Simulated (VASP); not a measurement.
# Si (P6/mmm) in VASP: notebook

Runs on Si. Level: LDA. Tasks: single point.

All numbers are computed with VASP 6.6.1; they aren't measurements. Logs are shortened: lines on timing, memory, paths and dates and some standing lists are left out, and cuts for length are marked.

**1. The cell of the first run**

Symmetry: P6/mmm, No. 191, hexagonal system. The conventional cell has a = 2.638 Å, b = 2.638 Å, c = 2.483 Å, α = 90.00°, β = 90.00°, γ = 120.00°. Within 3.3 Å of Si (site symmetry 6/mmm) lie 8 Si at 2.48 to 2.64 Å.

**2. Single point, LDA**

File INCAR:

```
ALGO = Normal ; EDIFF = 1E-6
ENCUT = 500 ; GGA = CA
GGA_COMPAT = False ; ISIF = 2
ISMEAR = -1 ; LASPH = True
LCHARG = False ; LREAL = False
LWAVE = False ; NBANDS = 8
NELM = 120 ; PREC = Accurate
SIGMA = 0.05
```

File KPOINTS:

```
k-points
0
Gamma
  12 12 11
```

File POSCAR:

```
Si
1.0
    2.6378979089      0.0000000000      0.0000000000
   -1.3189489545      2.2844866016      0.0000000000
    0.0000000000      0.0000000000      2.4826883388
Si
1
Direct
    0.0000000000      0.0000000000      0.0000000000
```

Potentials or basis: VASP PAW LDA potentials, release 64 (Si).

On the command line:

```
$ cat potpaw_LDA.64/Si/POTCAR > POTCAR
$ mpirun -np 1 vasp_std > vasp.out
```

OUTCAR:

```text
EDIFF = 1E-6
   ENCUT = 500
   GGA = CA
   ISIF = 2
   ISMEAR = -1
   LASPH = True
   LREAL = False
   NELM = 120
   PREC = Accurate

 ion  position               nearest neighbor table
   1  0.000  0.000  0.000-

  LATTYP: Found a hexagonal cell.
 ALAT       =     2.6378979089
 C/A-ratio  =     0.9411616463

  Lattice vectors:

 A1 = (   2.6378979089,   0.0000000000,   0.0000000000)
 A2 = (  -1.3189489545,   2.2844866016,   0.0000000000)
 A3 = (   0.0000000000,   0.0000000000,   2.4826883388)

Analysis of symmetry for initial positions (statically):
=====================================================================
 Subroutine PRICEL returns:
 Original cell was already a primitive cell.

 Routine SETGRP: Setting up the symmetry group for a
 hexagonal supercell.

 Subroutine GETGRP returns: Found 24 space group operations
 (whereof 24 operations were pure point group operations)
 out of a pool of 24 trial point group operations.

The static configuration has the point symmetry D_6h.

Analysis of symmetry for dynamics (positions and initial velocities):
=====================================================================
 Subroutine PRICEL returns:
 Original cell was already a primitive cell.

 Routine SETGRP: Setting up the symmetry group for a
 hexagonal supercell.

 Subroutine GETGRP returns: Found 24 space group operations
 (whereof 24 operations were pure point group operations)
 out of a pool of 24 trial point group operations.

The dynamic configuration has the point symmetry D_6h.

 Subroutine INISYM returns: Found 24 space group operations
 (whereof 24 operations are pure point group operations),
 and found     1 'primitive' translations

----------------------------------------------------------------------------------------

                                     Primitive cell

  volume of cell :      14.9613

  direct lattice vectors                    reciprocal lattice vectors
     2.637897909  0.000000000  0.000000000     0.379089728  0.218867556  0.000000000
    -1.318948954  2.284486602  0.000000000     0.000000000  0.437735113  0.000000000
     0.000000000  0.000000000  2.482688339     0.000000000  0.000000000  0.402789180

  length of vectors
     2.637897909  2.637897909  2.482688339     0.437735113  0.437735113  0.402789180

  position of ions in fractional coordinates (direct lattice)
     0.000000000  0.000000000  0.000000000

  ion indices of the primitive-cell ions
   primitive index   ion index
                 1           1

----------------------------------------------------------------------------------------

 KPOINTS: k-points

Automatic generation of k-mesh.
 Grid dimensions read from file:
 generate k-points for:   12   12   11

 Generating k-lattice:

  Cartesian coordinates                     Fractional coordinates (reciprocal lattice)
     0.031590811  0.018238963  0.000000000     0.083333333  0.000000000  0.000000000
     0.000000000  0.036477926  0.000000000     0.000000000  0.083333333  0.000000000
     0.000000000  0.000000000  0.036617198     0.000000000  0.000000000  0.090909091

  Length of vectors
     0.036477926  0.036477926  0.036617198

  Shift w.r.t. Gamma in fractional coordinates (k-lattice)
     0.000000000  0.000000000  0.000000000

 Subroutine IBZKPT returns following result:
 ===========================================

 Found    114 irreducible k-points:

 Following reciprocal coordinates:
            Coordinates               Weight
  0.000000  0.000000  0.000000      1.000000
  0.083333  0.000000  0.000000      6.000000
  0.166667  0.000000  0.000000      6.000000
  0.250000  0.000000  0.000000      6.000000
  0.333333  0.000000  0.000000      6.000000
  0.416667  0.000000  0.000000      6.000000
[... 16 lines left out ...]
  0.250000  0.000000  0.090909     12.000000
  0.333333  0.000000  0.090909     12.000000
 [... further k-points ...]
   k-points           NKPTS =    114   k-points in BZ     NKDIM =    114   number of bands    NBANDS=      8
   number of dos      NEDOS =    301   number of ions     NIONS =      1
   total plane-waves  NPLWV =   7200
   dimension x,y,z NGX =    20 NGY =   20 NGZ =   18
   dimension x,y,z NGXF=    40 NGYF=   40 NGZF=   36
   ions per type =               1
   NGX,Y,Z   is equivalent  to a cutoff of  12.60, 12.60, 12.05 a.u.
   NGXF,Y,Z  is equivalent  to a cutoff of  25.21, 25.21, 24.11 a.u.
 SYSTEM =  unknown system
   PREC   = accura    normal or accurate (medium, high low for compatibility)
   ISTART =      0    job   : 0-new  1-cont  2-samecut
   ICHARG =      2    charge: 1-file 2-atom 10-const
   ISPIN  =      1    spin polarized calculation?
   LNONCOLLINEAR =      F non collinear calculations
   LSORBIT =      F    spin-orbit coupling
   LASPH  =      T    aspherical Exc in radial PAW
   ENCUT  =  500.0 eV  36.75 Ry    6.06 a.u.   4.81  4.81  4.53*2*pi/ulx,y,z
   NELM   =    120;   NELMIN=  2; NELMDL= -5     # of ELM steps
   EDIFF  = 0.1E-05   stopping-criterion for ELM
   LREAL  =      F    real-space projection
[... 7 lines left out ...]
   TEBEG  =    0.0;   TEEND  =   0.0 temperature during run
   PSTRESS=    0.0 pullay stress
   NELECT =       4.0000    total number of electrons
   NUPDOWN=      -1.0000    fix difference up-down
   EMIN   =  10.00;   EMAX   =-10.00  energy-range for DOS
   EFERMI =   0.00;   METHOD = LEGACY
   ISMEAR =    -1;   SIGMA  =   0.05  broadening in eV -4-tet -1-fermi 0-gaus
   EFERMI_NEDOS =   21; number of points for ismear=-14 and -15
   IALGO  =     38    algorithm
   IMIX   =      4    mixing-type and parameters
     AMIX     =   0.40;   BMIX     =  1.00
     AMIX_MAG =   1.60;   BMIX_MAG =  1.00
  volume/ion in A,a.u.               =      14.96       100.96
  Fermi-wavevector in a.u.,A,eV,Ry     =   1.054642  1.992985 15.133360  1.112271
  Thomas-Fermi vector in A             =   2.189810
   LORBIT       =      0    0 simple, 1 ext, 2 COOP (PROOUT), +10 PAW based schemes
   GGA     = CA    functional components
   LHFCALC =     F    Hartree Fock is set to
   AEXX    =    0.0000 exact exchange contribution
   IVDW    =     0    specifies the selected vdW correction
   LEPSILON=     F    determine dielectric tensor
   LRPA    =     F    only Hartree local field effects (RPA)
 non-spin polarized calculation
  energy-cutoff  :      500.00
  volume of cell :       14.96
 maximum number of plane-waves:       399
 NGX is ok and might be reduce to    20
   NGX =  9   NGY =  9   NGZ =  9

 number of electron       3.9999999 magnetization

 Free energy of the ion-electron system (eV)
  ---------------------------------------------------
  ext. energy  EPLUGINS =         0.00000000
  ---------------------------------------------------
  free energy    TOTEN  =        -5.74042105 eV

  energy without entropy =       -5.73718657  energy(sigma->0) =       -5.73880381

 E-fermi :   9.3656     XC(G=0): -11.0696

 val. band max:        9.3322964105   @ k =   0.3333   0.2500   0.4545
 cond. band min:       9.4272959989   @ k =   0.4167   0.1667   0.0000
 fundamental gap:      0.0949995883
 Fermi energy:         9.3656182278

 k-point     1 :       0.0000    0.0000    0.0000
  band No.  band energies     occupation
      1      -4.5162      2.00000
      2      16.9223      0.00000
      3      17.1966      0.00000
      4      19.4146      0.00000
      5      19.4146      0.00000
      6      21.5757      0.00000
      7      21.5757      0.00000
      8      27.0283      0.00000

 k-point     2 :       0.0833    0.0000    0.0000
  band No.  band energies     occupation
      1      -4.3244      2.00000
      2      16.0390      0.00000
      3      17.3565      0.00000
      4      18.3804      0.00000
      5      18.5290      0.00000
      6      21.5441      0.00000
      7      22.9408      0.00000
      8      28.7255      0.00000

 k-point     3 :       0.1667    0.0000    0.0000
  band No.  band energies     occupation
      1      -3.7503      2.00000
      2      13.4136      0.00000
      3      17.0019      0.00000
      4      17.7247      0.00000
      5      17.8343      0.00000
      6      21.6637      0.00000
      7      25.3048      0.00000
      8      30.2503      0.00000

 k-point     4 :       0.2500    0.0000    0.0000
  band No.  band energies     occupation
      1      -2.7983      2.00000
      2      10.3427      0.00000
      3      15.8758      0.00000
      4      17.0573      0.00000
      5      18.6228      0.00000
      6      22.2879      0.00000
      7      28.0420      0.00000
      8      30.0189      0.00000

 k-point     5 :       0.3333    0.0000    0.0000
  band No.  band energies     occupation
      1      -1.4766      2.00000
      2       7.3945      2.00000
      3      15.0611      0.00000
      4      16.4657      0.00000
      5      19.7002      0.00000
      6      23.4144      0.00000
      7      27.6573      0.00000
      8      31.0080      0.00000
[... 177 lines left out ...]
 k-point    22 :       0.1667    0.0000    0.0909
  band No.  band energies     occupation
      1      -3.5608      2.00000
      2      13.1185      0.00000
      3      15.3443      0.00000
      4      17.1567      0.00000
      5      19.4853      0.00000
      6      23.1053      0.00000
      7      25.4430      0.00000
      8      29.6839      0.00000

 k-point    23 :       0.2500    0.0000    0.0909
  band No.  band energies     occupation
      1      -2.6096      2.00000
      2      10.4549      0.00000
      3      15.3794      0.00000
      4      16.0326      0.00000
      5      18.7423      0.00000
      6      24.2145      0.00000
      7      28.0235      0.00000
      8      28.1666      0.00000

 k-point    24 :       0.3333    0.0000    0.0909
  band No.  band energies     occupation
      1      -1.2890      2.00000
      2       7.5561      2.00000
      3      15.2192      0.00000
      4      15.7442      0.00000
      5      18.6579      0.00000
      6      25.3071      0.00000
      7      25.8613      0.00000
      8      31.0550      0.00000

 [... further k-points ...]
[... 5 lines left out ...]
  --------------------------------------------------------------------------------------
  -------------------------------------------------------------------------------------
  Total       -0.4019339     -0.4019339     -0.0616276      0.0000000     -0.0000000      0.0000000
  in kB      -43.0423917    -43.0423917     -6.5995891      0.0000000     -0.0000000      0.0000000
  external PRESSURE =     -30.8947908 kB  Pullay stress =       0.0000000 kB

 VOLUME and BASIS-vectors are now :
 -----------------------------------------------------------------------------
  energy-cutoff  :      500.00
  volume of cell :       14.96
      direct lattice vectors                 reciprocal lattice vectors
     2.637897909  0.000000000  0.000000000     0.379089728  0.218867556  0.000000000
    -1.318948954  2.284486602  0.000000000     0.000000000  0.437735113  0.000000000
     0.000000000  0.000000000  2.482688339     0.000000000  0.000000000  0.402789180

 POSITION                                       TOTAL-FORCE (eV/Angst)
 -----------------------------------------------------------------------------------
      0.00000      0.00000      0.00000         0.000000      0.000000      0.000000
 -----------------------------------------------------------------------------------
    total drift:                               -0.000000     -0.000000      0.000000

  FREE ENERGIE OF THE ION-ELECTRON SYSTEM (eV)
  ---------------------------------------------------
  free  energy   TOTEN  =        -5.7404210480 eV

  energy  without entropy=       -5.7371865737  energy(sigma->0) =       -5.73880381
```

It took 4.3 s on 1 thread of AMD EPYC 9R45 (Zen 5), shared host; peak memory 0.08 GiB.

What came out:

```
Free energy            : -5.7404 eV
Pressure               : -3.1 GPa
Band gap on the k mesh : zero (band 2 reaches 16.92 eV, above the bottom of band 3 at 4.94 eV)
```

Stress tensor (GPa, compression positive):
```
-4.30  0.00  0.00
 0.00 -4.30  0.00
 0.00  0.00 -0.66
```

Levels at points of the mesh, in eV from the Fermi level:
```
           k point  band 1  band 2  band 3  band 4  band 5  band 6  band 7
(0.00, 0.00, 0.00)  -13.88    7.56    7.83   10.05   10.05   12.21   12.21
(0.50, 0.00, 0.00)   -7.53   -6.62    5.04    6.56   12.49   15.04   16.67
```

**3. Single point, LDA**

This run uses another cell than the first one, of 15.25 Å³/atom, 1.020 times its volume.

File INCAR:

```
SYSTEM = Si
ALGO = Normal
EDIFF = 1E-6
ENCUT = 500
GGA = CA
GGA_COMPAT = .False.
ISIF = 2
ISMEAR = -1
LASPH = .True.
LCHARG = .False.
LREAL = .False.
LWAVE = .False.
NBANDS = 8
NELM = 120
PREC = Accurate
SIGMA = 0.05
```

File KPOINTS:

```
k-points
0
Gamma
  12 12 11
  0 0 0
```

File POSCAR:

```
Si
1.0
    2.6550275960      0.0000000000      0.0000000000
   -1.3275137981      2.2993213459      0.0000000000
    0.0000000000      0.0000000000      2.4988101434
Si
1
Direct
    0.0000000000      0.0000000000      0.0000000000
```

Potentials or basis: VASP PAW LDA potentials, release 64 (Si).

On the command line:

```
$ cat potpaw_LDA.64/Si/POTCAR > POTCAR
$ mpirun -np 1 vasp_std > vasp.out
```

OUTCAR:

```text
SYSTEM = Si
   EDIFF = 1E-6
   ENCUT = 500
   GGA = CA
   ISIF = 2
   ISMEAR = -1
   LASPH = .True.
   LREAL = .False.
   NELM = 120
   PREC = Accurate

 ion  position               nearest neighbor table
   1  0.000  0.000  0.000-

  LATTYP: Found a hexagonal cell.
 ALAT       =     2.6550275960
 C/A-ratio  =     0.9411616464

  Lattice vectors:

 A1 = (   2.6550275960,   0.0000000000,   0.0000000000)
 A2 = (  -1.3275137981,   2.2993213459,   0.0000000000)
 A3 = (   0.0000000000,   0.0000000000,   2.4988101434)

Analysis of symmetry for initial positions (statically):
=====================================================================
 Subroutine PRICEL returns:
 Original cell was already a primitive cell.

 Routine SETGRP: Setting up the symmetry group for a
 hexagonal supercell.

 Subroutine GETGRP returns: Found 24 space group operations
 (whereof 24 operations were pure point group operations)
 out of a pool of 24 trial point group operations.

The static configuration has the point symmetry D_6h.

[... 153 lines left out ...]
  ---------------------------------------------------
  free energy    TOTEN  =        -5.73302129 eV

  energy without entropy =       -5.72971374  energy(sigma->0) =       -5.73136751

 E-fermi :   9.1188     XC(G=0): -10.9922

 val. band max:        9.0769288053   @ k =   0.3333   0.2500   0.3636
 cond. band min:       9.1885494602   @ k =   0.4167   0.1667   0.0000
 fundamental gap:      0.1116206548
 Fermi energy:         9.1188145558

 k-point     1 :       0.0000    0.0000    0.0000
  band No.  band energies     occupation
      1      -4.5956      2.00000
      2      16.6614      0.00000
      3      16.8153      0.00000
      4      18.9637      0.00000
      5      18.9637      0.00000
      6      21.2531      0.00000
      7      21.2531      0.00000
      8      26.6584      0.00000
[... 243 lines left out ...]
 k-point    24 :       0.3333   -0.0000    0.0909
  band No.  band energies     occupation
      1      -1.4127      2.00000
      2       7.3300      2.00000
      3      14.8719      0.00000
      4      15.4657      0.00000
      5      18.2823      0.00000
      6      24.8511      0.00000
      7      25.4259      0.00000
      8      30.5781      0.00000

 [... further k-points ...]
[... 5 lines left out ...]
  --------------------------------------------------------------------------------------
  -------------------------------------------------------------------------------------
  Total       -0.5782524     -0.5782524     -0.2726554      0.0000000      0.0000000      0.0000000
  in kB      -60.7331877    -60.7331877    -28.6366866      0.0000000      0.0000000      0.0000000
  external PRESSURE =     -50.0343540 kB  Pullay stress =       0.0000000 kB

 VOLUME and BASIS-vectors are now :
 -----------------------------------------------------------------------------
  energy-cutoff  :      500.00
  volume of cell :       15.25
      direct lattice vectors                 reciprocal lattice vectors
     2.655027596  0.000000000  0.000000000     0.376643919  0.217455468  0.000000000
    -1.327513798  2.299321346  0.000000000     0.000000000  0.434910937  0.000000000
     0.000000000  0.000000000  2.498810143     0.000000000  0.000000000  0.400190468

 POSITION                                       TOTAL-FORCE (eV/Angst)
 -----------------------------------------------------------------------------------
      0.00000      0.00000      0.00000         0.000000      0.000000      0.000000
 -----------------------------------------------------------------------------------
    total drift:                               -0.000000     -0.000000     -0.000000

  FREE ENERGIE OF THE ION-ELECTRON SYSTEM (eV)
  ---------------------------------------------------
  free  energy   TOTEN  =        -5.7330212921 eV

  energy  without entropy=       -5.7297137363  energy(sigma->0) =       -5.73136751
```

OSZICAR:

```text
N       E                     dE             d eps       ncg     rms          rms(c)
DAV:   1    -0.316090993462E+01   -0.31609E+01   -0.17828E+03  1952   0.369E+02
DAV:   2    -0.573144999324E+01   -0.25705E+01   -0.24300E+01  2736   0.296E+01
DAV:   3    -0.574758947972E+01   -0.16139E-01   -0.16099E-01  2176   0.244E+00
DAV:   4    -0.574761094954E+01   -0.21470E-04   -0.21471E-04  2936   0.911E-02
DAV:   5    -0.574761095549E+01   -0.59492E-08   -0.47562E-08  2168   0.793E-04    0.290E+00
DAV:   6    -0.573841571917E+01    0.91952E-02   -0.28727E-03  2160   0.227E-01    0.164E+00
DAV:   7    -0.573307658901E+01    0.53391E-02   -0.53864E-03  2112   0.318E-01    0.132E-01
DAV:   8    -0.573302175109E+01    0.54838E-04   -0.17475E-04  2432   0.717E-02    0.104E-02
DAV:   9    -0.573302129209E+01    0.45900E-06   -0.39975E-06  2416   0.154E-02
   1 F= -.57330213E+01 E0= -.57313675E+01  d E =-.330756E-02
```

Wall time 4.3 s (1 thread of AMD EPYC 9R45 (Zen 5), shared host); peak memory 0.08 GiB.

What came out:

- Free energy: -5.7330 eV
- Pressure: -5.0 GPa
- Band gap on the k mesh: zero (band 2 reaches 16.66 eV, above the bottom of band 3 at 4.79 eV)
